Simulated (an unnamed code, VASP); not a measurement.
## TiBr2 in two plane-wave programs

One calculation is typed for both programs; each brings its own data sets. How far apart do they land? The cell is taken from a series of runs on this material, whose earlier steps may have relaxed, scaled, displaced or heated it; both programs get it as it stands.

Program: the unnamed code. Level of theory: plane waves, with VASP 6.6.1 beside it; r2SCANh with an exact-exchange share of 0.1. Results are calculated unless marked as measured.

**1. Starting point**

It takes space group P-3m1 (No. 164, trigonal). Conventional cell: a = 3.629 Å, b = 3.629 Å, c = 6.492 Å, α = 90.00°, β = 90.00°, γ = 120.00°. Ti has 6 Br at 2.65 Å nearest. Br has 3 Ti at 2.65 Å nearest. Farther neighbours and most contacts between anions are not listed.

**2. The unnamed code: single point, r2SCANh with an exact-exchange share of 0.1**

The unnamed code runs on its default PAW (the set named soft_2) files.

A single point takes one fixed geometry, so differences don't come from the geometry; what else differs is listed under the comparison.

Input file input.yaml:

```yaml
crystal:
  lattice:
    - [-3.629, 0.0, 0.0]
    - [0.0, 6.28561238, 0.0]
    - [1.8145, -3.14280619, -6.492]
  atoms:
    - { symbol: Ti, position: [0.0, 0.0, 0.0], spin: 1.0 }
    - { symbol: Ti, position: [0.5, 0.5, 0.0], spin: -1.0 }
    - { symbol: Br, position: [0.875, 0.208333334, 0.75] }
    - { symbol: Br, position: [0.375, 0.708333333, 0.75] }
    - { symbol: Br, position: [0.125, 0.791666666, 0.25] }
    - { symbol: Br, position: [0.625, 0.291666667, 0.25] }
magnetization:
  spin_polarized: true
kpoints:
  mp_grid: { grid: [5, 3, 5] }
hamiltonian:
  xc: r2scanh
scf:
  occupations: { method: fermi_dirac, width: 0.05 }
output:
  eigenvalues: true
```

The run is started by

```sh
$ dft run input.yaml --threads 4 --pin off --max-ram 8192MiB --backend cpu --events-out ev --progress --plain --runs-dir out
```

Numbers of over 12 decimals in the logs are rounded to 6 here.

What it wrote:

```text
Engine: dft, aarch64-unknown-linux-gnu
Pseudopotentials: kind: paw
Pseudopotential: Ti, paw, valence charge 12, recommended cutoff 500 eV (meta_gga), Ti.paw
Pseudopotential: Br, paw, valence charge 7, recommended cutoff 500 eV (meta_gga), Br.paw
Functional definition: r2SCANh
  parameter a = 0.1
  parameter k0 = 0.174
  parameter k1 = 0.065
  parameter a1 = 4.9479
  exchange = (1 - a)*r2scan_x(k0 = k0, k1 = k1, a1 = a1) + a*exact_x
  correlation = r2scan_c
Crystal: 6 atoms, lattice volume = 148.086 Å³
Basis set: ecut = 500 eV, 3787 PW (Γ), exchange–correlation on 108×192×240 points (64 copies of the dense FFT grid, shifted against one another)
Bands: 33, of which v1, the nominal top of the filled ones, is band 26 counted from 1 (25 counted from 0)
Symmetry: 4 space group operations
Space group: C2/m (ITA 12), of the structure as read, at distance tolerance 5.3e-5 Å
Magnetic group: BNS 12.63 (UNI 70), of the structure as read, at distance tolerance 5.3e-5 Å
k-points: 24 of 75
Non-local potential: Ti, projectors of the file, l = 0: 3, l = 1: 2, l = 2: 3, l = 3: 1
Non-local potential: Br, projectors of the file, l = 0: 2, l = 1: 2, l = 2: 2
PAW form: soft (Blöchl's): semilocal exchange-correlation on the pseudo side does not see the compensation charge
PAW frozen core: Ti, regenerated for the run's functional, and the local potential with it (the file was generated under x = pbe(κ = 0.804, μ = 0.219515), c = pbe(β = 0.066725))
PAW frozen core: Br, regenerated for the run's functional, and the local potential with it (the file was generated under x = pbe(κ = 0.804, μ = 0.219515), c = pbe(β = 0.066725))
PAW one-centre angular grid: Ti, 590 points (default); XC on 160 Gauss nodes
PAW one-centre angular grid: Br, 302 points (default); XC on 160 Gauss nodes
Initial density: superposition of atomic densities (chi_scale 0.1, normalization cell, long waves kept (reshape's long-wave potential 0.16 eV rms))
Starting moments: Σ|m| = 2 μB on 2 of 6 sites
Starting magnetic order: antiferromagnet; a translation exchanges its spin sublattices: spin-degenerate at every k-point
Initial wavefunctions: pseudopotential atomic-orbital guess
Functional: x = r2scan, c = r2scan; τ floored in thin density (d = 2e-4 eV/Å³), warm-up for x = 0.9 r2scan + 0.1 exact, c = r2scan; τ floored in thin density (d = 2e-4 eV/Å³)
the translation (0.5, 0.5, 0) carries every atom to within crystal.symmetry.tolerance of an atom of its element with the starting moment reversed, but both spin channels are solved: under a hybrid functional one channel is solved only on norm-conserving pseudopotentials (hamiltonian.pseudopotentials.kind)
SCF iter   1: F=—  HF=-16197.402849 eV  |F-HF|=—  |Δ(HF+E_count)|=         —  Δρ=8.37e-2 (↑8.37e-2 ↓8.36e-2)  dr2=9.55e1  dr2_τ=4.68e-1  dr2_m=8.45e-1  M=0.000 μB ∫|m|=3.679 μB  β_m=1.00  ethr=1.00e-1  ⟨swp⟩=3.1  Hψ=4357  notcnv=0
preconditioner: auto → Kerker (q_TF=auto, 2.292 Å⁻¹)  [metal: Δε(μ)=0.101 eV  Ē_g=6.087 eV  σ=0.050 eV  W_gap=0.39  n_scr=38 (ndim 8)  ℏωp=18.3 eV  f_vac=0.012  D(μ)=8.33/eV (n_scr^D=80)]
spin=Collinear: Kerker preconditioning applied to the charge; magnetization (m = ρ↑ − ρ↓) channel mixes plain (no charge-response kernel on spin).
SCF iter   2: F=—  HF=-16188.263312 eV  |F-HF|=—  |Δ(HF+E_count)|=    9.14e0  Δρ=2.15e-2 (↑2.15e-2 ↓2.14e-2)  dr2=1.09e1  dr2_τ=1.70e-1  dr2_m=1.03e-1  M=0.010 μB ∫|m|=3.294 μB  β_m=1.00  ethr=1.00e-1  ⟨swp⟩=3.1  Hψ=3492  notcnv=0
SCF iter   3: F=—  HF=-16188.544029 eV  |F-HF|=—  |Δ(HF+E_count)|=   2.81e-1  Δρ=1.45e-2 (↑1.45e-2 ↓1.45e-2)  dr2=4.11e0  dr2_τ=1.46e-2  dr2_m=3.39e-2  M=0.006 μB ∫|m|=3.479 μB  β_m=1.00  ethr=2.09e-2  ⟨swp⟩=3.9  Hψ=3537  notcnv=0
SCF iter   4: F=—  HF=-16188.054374 eV  |F-HF|=—  |Δ(HF+E_count)|=   4.90e-1  Δρ=6.03e-3 (↑6.03e-3 ↓5.91e-3)  dr2=4.97e-1  dr2_τ=7.57e-3  dr2_m=5.35e-3  M=-0.020 μB ∫|m|=3.532 μB  β_m=1.00  ethr=7.90e-3  ⟨swp⟩=4.0  Hψ=4227  notcnv=0
SCF iter   5: F=—  HF=-16188.114258 eV  |F-HF|=—  |Δ(HF+E_count)|=   5.99e-2  Δρ=5.24e-3 (↑5.24e-3 ↓5.19e-3)  dr2=2.16e-1  dr2_τ=1.41e-3  dr2_m=5.29e-3  M=0.036 μB ∫|m|=3.601 μB  β_m=0.30  ethr=9.55e-4  ⟨swp⟩=4.2  Hψ=3486  notcnv=0  defer=4
Mixer restart at iter 5: flushing history
spin-set hold released at iteration 5 (site moments contracting): the magnetisation degrees of freedom join the quasi-Newton model from the next iteration; the mixer history was flushed
SCF iter   6: F=—  HF=-16188.153996 eV  |F-HF|=—  |Δ(HF+E_count)|=   3.97e-2  Δρ=4.61e-3 (↑4.56e-3 ↓4.61e-3)  dr2=1.63e-1  dr2_τ=7.15e-4  dr2_m=6.98e-3  M=-0.014 μB ∫|m|=3.629 μB  β_m=0.65  ethr=4.16e-4  ⟨swp⟩=3.6  Hψ=3255  notcnv=0  defer=5
SCF iter   7: F=—  HF=-16188.235817 eV  |F-HF|=—  |Δ(HF+E_count)|=   8.18e-2  Δρ=5.22e-3 (↑5.22e-3 ↓3.62e-3)  dr2=1.44e-1  dr2_τ=1.72e-3  dr2_m=1.07e-2  M=0.054 μB ∫|m|=3.697 μB  β_m=0.66  ethr=3.13e-4  ⟨swp⟩=6.4  Hψ=3999  notcnv=0  defer=17
SCF iter   8: F=—  HF=-16188.251697 eV  |F-HF|=—  |Δ(HF+E_count)|=   1.59e-2  Δρ=2.22e-3 (↑2.17e-3 ↓2.22e-3)  dr2=3.78e-2  dr2_τ=1.80e-4  dr2_m=2.64e-3  M=-0.002 μB ∫|m|=3.725 μB  β_m=0.83  ethr=2.78e-4  ⟨swp⟩=6.2  Hψ=3758  notcnv=0  defer=24
SCF iter   9: F=—  HF=-16188.259813 eV  |F-HF|=—  |Δ(HF+E_count)|=   8.12e-3  Δρ=1.15e-3 (↑1.13e-3 ↓1.15e-3)  dr2=6.80e-3  dr2_τ=1.15e-4  dr2_m=5.46e-4  M=0.000 μB ∫|m|=3.713 μB  β_m=0.86  ethr=7.28e-5  ⟨swp⟩=5.7  Hψ=4239  notcnv=0  defer=12
[...]
SCF 1 stopped early in 13 iterations: F = -16188.262673 eV  dr2 = 1.33e-5
  greatest PAW one-centre occupation: 1.004 electrons in one spin orbital (limit 2), on the Ti atom at site 1 (counted from 0), in its partial waves of l = 1
Initial density: handed on by an earlier stage of this run
Starting moments: Σ|m| = 2 μB on 2 of 6 sites; this step starts from the density that it was given
Initial wavefunctions: those handed on with the density
Functional: x = 0.9 r2scan + 0.1 exact, c = r2scan; τ floored in thin density (d = 2e-4 eV/Å³)
Frozen-core exchange: fock
[...]
preconditioner: auto → none  [insulator: Δε(μ)=1.352 eV  Ē_g=10.463 eV  σ=0.050 eV  W_gap=1.00  n_scr=38 (ndim 8)  ℏωp=18.3 eV  f_vac=0.030  D(μ)=0.00/eV (n_scr^D=0)]
[...]
SCF iter   6: F=—  HF=-16186.820409 eV  |F-HF|=—  |Δ(HF+E_count)|=   8.80e-5  Δρ=1.57e-4 (↑1.16e-4 ↓1.57e-4)  dr2=1.36e-4  dr2_τ=1.23e-6  dr2_m=9.67e-6  M=-0.000 μB ∫|m|=3.868 μB  β_m=0.63  ethr=2.34e-7  ⟨swp⟩=4.3  Hψ=4026  notcnv=0  defer=3
iter 7 solved again at ethr=2.11e-8 eV; its pass at ethr=2.34e-7 eV (dr2=1.10e-5 eV) is discarded
SCF iter   7: F=-16186.820399 eV  HF=-16186.820398 eV  |F-HF|=1.01e-6  |Δ(HF+E_count)|=   1.16e-5  Δρ=8.25e-5 (↑8.25e-5 ↓7.44e-5)  dr2=1.30e-5  dr2_τ=2.05e-7  dr2_m=4.91e-6  M=0.000 μB ∫|m|=3.868 μB  ethr=2.11e-8  ⟨swp⟩=3.7  Hψ=6690  notcnv=0  defer=31
SCF 2 stopped early in 7 iterations: F = -16186.820399 eV  dr2 = 1.30e-5
hybrid outer 1: dexx = +3.408e-2 eV, tail = 6.31e-5 eV
Frozen-core exchange: fock
SCF iter   1: F=—  HF=-16186.820466 eV  |F-HF|=—  |Δ(HF+E_count)|=         —  Δρ=3.67e-5 (↑3.52e-5 ↓3.67e-5)  dr2=1.35e-5  dr2_τ=1.28e-7  dr2_m=4.36e-7  M=0.000 μB ∫|m|=3.868 μB  β_m=0.30  ethr=6.06e-7  ⟨swp⟩=6.5  Hψ=4192  notcnv=0
preconditioner: auto → none  [insulator: Δε(μ)=1.604 eV  Ē_g=10.479 eV  σ=0.050 eV  W_gap=1.00  n_scr=38 (ndim 8)  ℏωp=18.3 eV  f_vac=0.030  D(μ)=0.00/eV (n_scr^D=0)]
SCF iter   2: F=—  HF=-16186.820477 eV  |F-HF|=—  |Δ(HF+E_count)|=   1.05e-5  Δρ=3.63e-5 (↑3.53e-5 ↓3.63e-5)  dr2=2.05e-6  dr2_τ=5.78e-8  dr2_m=9.68e-7  M=-0.000 μB ∫|m|=3.868 μB  β_m=0.38  ethr=1.94e-8  ⟨swp⟩=4.2  Hψ=3160  notcnv=0  defer=10
SCF iter   3: F=—  HF=-16186.820482 eV  |F-HF|=—  |Δ(HF+E_count)|=   5.48e-6  Δρ=4.15e-5 (↑4.02e-5 ↓4.15e-5)  dr2=1.79e-6  dr2_τ=3.55e-8  dr2_m=1.27e-6  M=0.000 μB ∫|m|=3.868 μB  β_m=0.69  ethr=2.24e-9  ⟨swp⟩=5.0  Hψ=4362  notcnv=0  defer=6
SCF iter   4: F=—  HF=-16186.820489 eV  |F-HF|=—  |Δ(HF+E_count)|=   6.80e-6  Δρ=3.31e-5 (↑3.31e-5 ↓3.08e-5)  dr2=3.69e-6  dr2_τ=4.14e-8  dr2_m=6.82e-7  M=-0.000 μB ∫|m|=3.868 μB  β_m=0.30  ethr=2.24e-9  ⟨swp⟩=5.1  Hψ=4285  notcnv=0  defer=5
SCF iter   5: F=—  HF=-16186.820495 eV  |F-HF|=—  |Δ(HF+E_count)|=   6.28e-6  Δρ=2.39e-5 (↑2.23e-5 ↓2.39e-5)  dr2=2.00e-6  dr2_τ=2.38e-8  dr2_m=3.61e-7  M=0.000 μB ∫|m|=3.868 μB  β_m=0.55  ethr=2.24e-9  ⟨swp⟩=5.2  Hψ=4274  notcnv=0  defer=2
SCF iter   6: F=—  HF=-16186.820500 eV  |F-HF|=—  |Δ(HF+E_count)|=   4.92e-6  Δρ=1.09e-5 (↑1.01e-5 ↓1.09e-5)  dr2=4.44e-7  dr2_τ=7.59e-9  dr2_m=8.64e-8  M=-0.000 μB ∫|m|=3.868 μB  β_m=0.64  ethr=2.24e-9  ⟨swp⟩=5.6  Hψ=4862  notcnv=0
SCF iter   7: F=-16186.820501 eV  HF=-16186.820501 eV  |F-HF|=2.26e-8  |Δ(HF+E_count)|=   2.74e-7  Δρ=7.23e-6 (↑5.76e-6 ↓7.23e-6)  dr2=7.80e-8  dr2_τ=1.32e-9  dr2_m=3.61e-8  M=0.000 μB ∫|m|=3.868 μB  ethr=7.87e-10  ⟨swp⟩=4.3  Hψ=4234  notcnv=0  defer=6
SCF 3 converged in 7 iterations: F = -16186.820501 eV  dr2 = 7.80e-8
hybrid outer 2: dexx = +1.371e-4 eV, tail = 6.28e-7 eV, Δε = 9.55e-3 eV (about 9.59e-4 eV left of the loop's levels)
this state was not tested for a lower state beside it, because the functional holds exact exchange (a hybrid, or Hartree-Fock), whose exchange loop this test does not read (fock_operator); the stability check (scf.self_checks: high) cannot read this state: a pseudopotential is PAW: the check reads norm-conserving sets alone
hybrid SCF converged: 2 outer / 14 inner (+13 warm-up), last move |dexx| = 1.37e-4 eV, tail = 6.28e-7 eV
Magnetization: 0.0000 μB (26.0000 up, 26.0000 down)
Absolute magnetization: 3.8564 μB (∫|ρ↑−ρ↓|, with the PAW one-centre terms)
Spin contamination: 1.8894 ħ² per cell (⟨S²⟩ above its minimum at these occupations)
Per-site moments (μB) at R_I (Å): [(1.511169, 1.093242), (-1.511164, 1.093242), (0.00225808, 1.093242), (-0.00226049, 1.093242), (0.00225808, 1.093242), (-0.00226049, 1.093242)]
Free energy (F): -16186.820499 eV
Frozen-core exchange: fock
Harris-Foulkes:  -16186.820499 eV  (|F-HF|=2.26e-8)
Internal energy: -16186.820499 eV  (E = F + TS)
E sigma→0 (E₀):  -16186.820499 eV
Entropy (-TS):   -0.000000 eV (-0.000 meV/atom)
Fermi energy:    7.708854 eV
--- Per-component energies (eV) ---
  E_band       = -552.613986
  E_kinetic    = 1086.704921
  E_local      = -3772.719308  (includes V_loc(G=0)·N_el)
  E_nonlocal   = 306.285660
  E_hartree    = 1481.049007
  E_xc         = -1081.597322
  E_vxc        = -656.319036  (∫ρ·V_xc dr)
  E_exx        = -62.802630  (= α·E_x^exact, valence–valence)
  E_paw        = -11245.922876  (= ΣΔE_a)
  E_vpaw       = -387.952018  (= ΣTr[D̂ρ^β])
  E_aug_tail   = 0.000196  (compensation charges beyond the density's cutoff)
  E_vtau       = 34.881160  (kinetic-family band-sum trace: ∫τ·v_τ [+ j·A + Jᵃ·Aᵃ] dr)
  E_ewald      = -2896.143273
  E_core_change = -1.674873  (= ΣΔE_core)
  E_smearing   = -0.000000  (= −TS)
  E_closure    = -0.000000  (closes the sum)
  Σ components = -16186.820499   (vs F -16186.820499, Δ=1.82e-12)
--- Band table (eV; the first three rows and the last of 48) ---
  k-point 0 ↑: bands = [... 22 lower, 4.1295, 4.1462, 6.1927, 6.6885, 8.4501, 9.1745, 10.1850, 10.5041, ... 3 higher]
  k-point 1 ↑: bands = [... 22 lower, 4.0969, 4.1132, 6.2047, 6.6917, 8.5188, 9.2136, 10.2296, 10.5470, ... 3 higher]
  k-point 2 ↑: bands = [... 22 lower, 4.0415, 4.0575, 6.2228, 6.6964, 8.5757, 9.2573, 10.3029, 10.6088, ... 3 higher]
  k-point 23 ↓: bands = [... 22 lower, 2.8849, 3.1551, 6.3524, 6.7004, 9.0776, 10.1063, 10.4376, 10.6463, ... 3 higher]
```

Run time: 3.3 min. Hardware: 4 threads of Arm Neoverse V1, shared host; peak memory 5.7 GiB.

(Continued in part 2 of 2.)

[Lines on the potential files, build, host, timing and source positions are cut from VASP's logs without a mark.]

[Logs are printed without paths, hosts, clocks, repeated set-up lines and the standing remarks that a program may print on its own settings, such as how far it seeks lower states.]

[Hosts, paths, dates, database ids (printed as entryN), source tags and the programs' standing remarks are cut or masked in the printed files.]

[VASP runs that did not converge can be left out without a line of their own.]
